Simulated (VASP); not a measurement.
# RbBiO3 (Pm-3m) in VASP: notebook, part 2 of 2

VASP 6.6.1.

## (3) Single point, PBEsol

INCAR reads:

```
SYSTEM = RbBiO3
  ALGO = Normal
  EDIFF = 1E-6
  ENCUT = 600
  GGA = PS
  GGA_COMPAT = .False.
  ISIF = 2
  ISMEAR = -1
  LASPH = .True.
  LCHARG = .False.
  LREAL = .False.
  LWAVE = .False.
  NBANDS = 29
  NELM = 120
  PREC = Accurate
  SIGMA = 0.1
```

KPOINTS reads:

```
k-points
0
Gamma
  4 4 4
  0 0 0
```

POSCAR reads:

```
RbBiO3
1.0
    4.2598220000      0.0000000000      0.0000000000
    0.0000000000      4.2598220000      0.0000000000
    0.0000000000      0.0000000000      4.2598220000
Rb Bi O
1 1 3
Direct
    0.0000000000      0.0000000000      0.0000000000
    0.5000000000      0.5000000000      0.5000000000
    0.5000000000      0.5000000000      0.0000000000
    0.5000000000      0.0000000000      0.5000000000
    0.0000000000      0.5000000000      0.5000000000
```

Potentials or basis: VASP PAW PBE potentials, release 64 (Rb_sv, Bi_d, O).

Started as:

```bash
$ cat potpaw_PBE.64/Rb_sv/POTCAR potpaw_PBE.64/Bi_d/POTCAR potpaw_PBE.64/O/POTCAR > POTCAR
$ mpirun -np 1 vasp_std > vasp.out
```

Run time: 23 s. Hardware: 1 thread of Intel Xeon 8481C, shared host; peak memory 0.21 GiB.

It converged, with:

| Item | Value |
| --- | --- |
| Free energy | -26.4776 eV |
| Pressure | -0.2 GPa |
| Band gap on the k mesh | zero (bands 21 and 22 overlap by 0.72 eV) |

Levels at points of the mesh, in eV from the Fermi level:
```
           k point  band 17  band 18  band 19  band 20  band 21  band 22  band 23  band 24  band 25  band 26
(0.00, 0.00, 0.00)    -0.87    -0.87    -0.87    -0.73    -0.73    -0.73     6.98     7.62     7.62     9.71
(0.50, 0.00, 0.00)    -1.22    -1.02    -1.02    -0.87    -0.87     1.66     7.20     9.00     9.23     9.23
(0.50, 0.50, 0.00)    -1.24    -1.19    -1.19    -1.10    -0.03     3.48     6.50     6.50     8.81     9.74
(0.50, 0.50, 0.50)    -1.09    -1.09     0.00     0.00     0.00     4.90     4.90     4.90     5.06    10.40
```

Caveat: the k points lie up to 0.37 Å⁻¹ apart, too coarse for converged energies and pressures of a metal; the PAW data sets were made with another functional, which shifts forces and pressure a little; spin-orbit coupling is left out, which moves the levels of the heavy elements.

## (4) Single point, PBEsol

INCAR reads:

```
SYSTEM = RbBiO3
  PREC = Accurate
  ENCUT = 600
  EDIFF = 1E-6
  ISMEAR = -1
  SIGMA = 0.1
  LREAL = .False.
  LASPH = .True.
  NELM = 120
  ALGO = Normal
  ISIF = 2
  LWAVE = .False.
  LCHARG = .False.
  GGA = PS
  NBANDS = 29
  GGA_COMPAT = .False.
```

KPOINTS reads:

```
Automatic mesh
0
Gamma
  5 5 5
  0 0 0
```

POSCAR is that of step 3.

Started as:

```bash
$ cat potpaw_PBE.64/Rb_sv/POTCAR potpaw_PBE.64/Bi_d/POTCAR potpaw_PBE.64/O/POTCAR > POTCAR
$ mpirun -np 1 vasp_std > vasp.out
```

Wall time 16 s (1 thread of Intel Xeon 8481C, shared host); peak memory 0.21 GiB.

Results (log left out):

```yaml
Free_energy: -26.5123 eV
Pressure: 0.5 GPa
Band_gap_on_the_k_mesh: zero (bands 21 and 22 overlap by 0.63 eV)
```

Levels at points of the mesh, in eV from the Fermi level:
| k point | band 19 | band 20 | band 21 | band 22 | band 23 | band 24 |
| --- | --- | --- | --- | --- | --- | --- |
| (0.00, 0.00, 0.00) | -0.82 | -0.67 | -0.67 | -0.67 | 7.03 | 7.67 |

Caveat: the PAW data sets were made with another functional, which shifts forces and pressure a little; spin-orbit coupling is left out, which moves the levels of the heavy elements.

## (5) Single point, PBEsol

INCAR reads:

```
  PREC = Accurate
  ENCUT = 600
  EDIFF = 1E-6
  ISMEAR = -1
  SIGMA = 0.1
  LREAL = F
  LASPH = T
  NELM = 120
  ALGO = Normal
  ISIF = 2
  LWAVE = F
  LCHARG = T
  GGA = PS
  LELF = T
  LVHAR = T
  NBANDS = 29
  GGA_COMPAT = F
```

KPOINTS reads:

```
Automatic mesh
0
Gamma
  3 3 3
```

POSCAR is that of step 4.

Started as:

```bash
$ cat potpaw_PBE.64/Rb_sv/POTCAR potpaw_PBE.64/Bi_d/POTCAR potpaw_PBE.64/O/POTCAR > POTCAR
$ mpirun -np 1 vasp_std > vasp.out
```

Run time: 15 s. Hardware: 1 thread of Intel Xeon 8481C, shared host; peak memory 0.21 GiB.

Results (log left out):

```
Free energy            : -26.4392 eV
Pressure               : -2.0 GPa
Band gap on the k mesh : zero (bands 21 and 22 overlap by 0.50 eV)
```

Levels at points of the mesh, in eV from the Fermi level:
```
           k point  band 19  band 20  band 21  band 22  band 23  band 24
(0.00, 0.00, 0.00)    -0.91    -0.78    -0.78    -0.78     6.93     7.58
```

Caveat: the k points lie up to 0.49 Å⁻¹ apart; the PAW data sets were made with another functional, which shifts forces and pressure a little; spin-orbit coupling is left out, which moves the levels of the heavy elements.

## (6) Single point, PBEsol

INCAR reads:

```
SYSTEM = RbBiO3
PREC = Accurate
ENCUT = 600
EDIFF = 1E-6
ISMEAR = -1
SIGMA = 0.1
LREAL = .FALSE.
LASPH = .TRUE.
NELM = 120
ALGO = Normal
ISIF = 2
LWAVE = .FALSE.
LCHARG = .TRUE.
GGA = PS
LELF = .TRUE.
LVHAR = .TRUE.
NBANDS = 29
GGA_COMPAT = .FALSE.
```

KPOINTS reads:

```
Automatic mesh
0
G
  2 2 2
  0 0 0
```

POSCAR is that of step 5.

Potentials or basis: VASP PAW PBE potentials, release 64 (Rb_sv, Bi_d, O).

Started as:

```bash
$ cat potpaw_PBE.64/Rb_sv/POTCAR potpaw_PBE.64/Bi_d/POTCAR potpaw_PBE.64/O/POTCAR > POTCAR
$ mpirun -np 1 vasp_std > vasp.out
```

OUTCAR:

```text
SYSTEM = RbBiO3
   PREC = Accurate
   ENCUT = 600
   EDIFF = 1E-6
   ISMEAR = -1
   LREAL = .FALSE.
   LASPH = .TRUE.
   NELM = 120
   ISIF = 2
   GGA = PS

 ion  position               nearest neighbor table
   1  0.000  0.000  0.000-   3 3.01   4 3.01   5 3.01   4 3.01   5 3.01   3 3.01   5 3.01   5 3.01
                             3 3.01   4 3.01   4 3.01   3 3.01   2 3.69   2 3.69   2 3.69   2 3.69
   2  0.500  0.500  0.500-   3 2.13   4 2.13   5 2.13   3 2.13   4 2.13   5 2.13   1 3.69   1 3.69
                             1 3.69   1 3.69   1 3.69   1 3.69   1 3.69   1 3.69
[... 312 lines left out ...]
  -------------------------------------------------------------------------------------
  Total       -0.6071195     -0.6071195     -0.6071195     -0.0000000      0.0000000     -0.0000000
  in kB      -12.5837594    -12.5837594    -12.5837594     -0.0000000      0.0000000     -0.0000000
  external PRESSURE =     -12.5837594 kB  Pullay stress =       0.0000000 kB

 VOLUME and BASIS-vectors are now :
 -----------------------------------------------------------------------------
  energy-cutoff  :      600.00
  volume of cell :       77.30
      direct lattice vectors                 reciprocal lattice vectors
     4.259822000  0.000000000  0.000000000     0.234751593  0.000000000  0.000000000
     0.000000000  4.259822000  0.000000000     0.000000000  0.234751593  0.000000000
     0.000000000  0.000000000  4.259822000     0.000000000  0.000000000  0.234751593

 POSITION                                       TOTAL-FORCE (eV/Angst)
 -----------------------------------------------------------------------------------
      0.00000      0.00000      0.00000         0.000000      0.000000      0.000000
      2.12991      2.12991      2.12991         0.000000      0.000000      0.000000
      2.12991      2.12991      0.00000         0.000000      0.000000      0.000000
      2.12991      0.00000      2.12991         0.000000      0.000000      0.000000
      0.00000      2.12991      2.12991         0.000000      0.000000      0.000000
 -----------------------------------------------------------------------------------
    total drift:                                0.000000      0.000000      0.000000

  FREE ENERGIE OF THE ION-ELECTRON SYSTEM (eV)
  ---------------------------------------------------
  free  energy   TOTEN  =       -26.9259447461 eV

  energy  without entropy=      -26.8583955753  energy(sigma->0) =      -26.89217016
```

OSZICAR:

```text
N       E                     dE             d eps       ncg     rms          rms(c)
DAV:   1     0.464299519561E+03    0.46430E+03   -0.23828E+04   232   0.183E+03
DAV:   2     0.246711612669E+02   -0.43963E+03   -0.41826E+03   256   0.453E+02
DAV:   3    -0.289194644609E+02   -0.53591E+02   -0.52794E+02   278   0.157E+02
DAV:   4    -0.308635660908E+02   -0.19441E+01   -0.19172E+01   326   0.301E+01
DAV:   5    -0.309286682602E+02   -0.65102E-01   -0.65072E-01   315   0.471E+00    0.114E+01
DAV:   6    -0.270225612413E+02    0.39061E+01   -0.13703E+01   300   0.388E+01    0.548E+00
DAV:   7    -0.269872197032E+02    0.35342E-01   -0.10631E+00   262   0.553E+00    0.308E+00
DAV:   8    -0.269336715667E+02    0.53548E-01   -0.24618E-01   299   0.328E+00    0.610E-01
DAV:   9    -0.269255169951E+02    0.81546E-02   -0.33079E-02   316   0.131E+00    0.137E-01
DAV:  10    -0.269258925740E+02   -0.37558E-03   -0.29796E-03   289   0.394E-01    0.413E-02
DAV:  11    -0.269259495534E+02   -0.56979E-04   -0.14112E-04   297   0.804E-02    0.153E-02
DAV:  12    -0.269259447261E+02    0.48273E-05   -0.16129E-05   305   0.342E-02    0.297E-03
DAV:  13    -0.269259447461E+02   -0.19984E-07   -0.51849E-07   172   0.592E-03
   1 F= -.26925945E+02 E0= -.26892170E+02  d E =-.675492E-01
```

Wall time 14 s (1 thread of Intel Xeon 8481C, shared host); peak memory 0.21 GiB.

Results:

* Free energy: -26.9259 eV
* Pressure: -1.3 GPa
* Band gap on the k mesh: zero (bands 21 and 22 overlap by 0.73 eV)

Levels at points of the mesh, in eV from the Fermi level:
```csv
k point,band 18,band 19,band 20,band 21,band 22,band 23,band 24,band 25
"(0.00, 0.00, 0.00)",-1.02,-1.02,-0.88,-0.88,-0.88,6.81,7.45,7.45
"(0.50, 0.00, 0.00)",-1.17,-1.17,-1.02,-1.02,1.49,7.03,8.83,9.06
"(0.50, 0.50, 0.00)",-1.34,-1.34,-1.27,-0.18,3.30,6.31,6.31,8.62
"(0.50, 0.50, 0.50)",-1.26,-0.15,-0.15,-0.15,4.70,4.70,4.70,4.88
```

Caveat: the k points lie up to 0.74 Å⁻¹ apart, too coarse for converged energies and pressures of a metal; the PAW data sets were made with another functional, which shifts forces and pressure a little; spin-orbit coupling is left out, which moves the levels of the heavy elements.

## (7) Overview

```csv
k mesh,gap on the mesh (eV),pressure (GPa)
7 × 7 × 7,none,-0.5
4 × 4 × 4,none,-0.2
5 × 5 × 5,none,0.5
3 × 3 × 3,none,-2.0
2 × 2 × 2,none,-1.3
```

Alike in all rows: task single point; level PBEsol; potentials or basis VASP PAW PBE potentials, release 64 (Rb_sv, Bi_d, O); no spin polarisation; cell as given; cutoff (eV) 600; smearing fermi-dirac 0.1 eV.

Caveats: some runs use coarse meshes; the PAW data sets were made with another functional, which shifts forces and pressure a little; spin-orbit coupling is left out, which moves the levels of the heavy elements.

Total energies depend on the potentials used, so only differences within one code and one set of settings carry meaning.
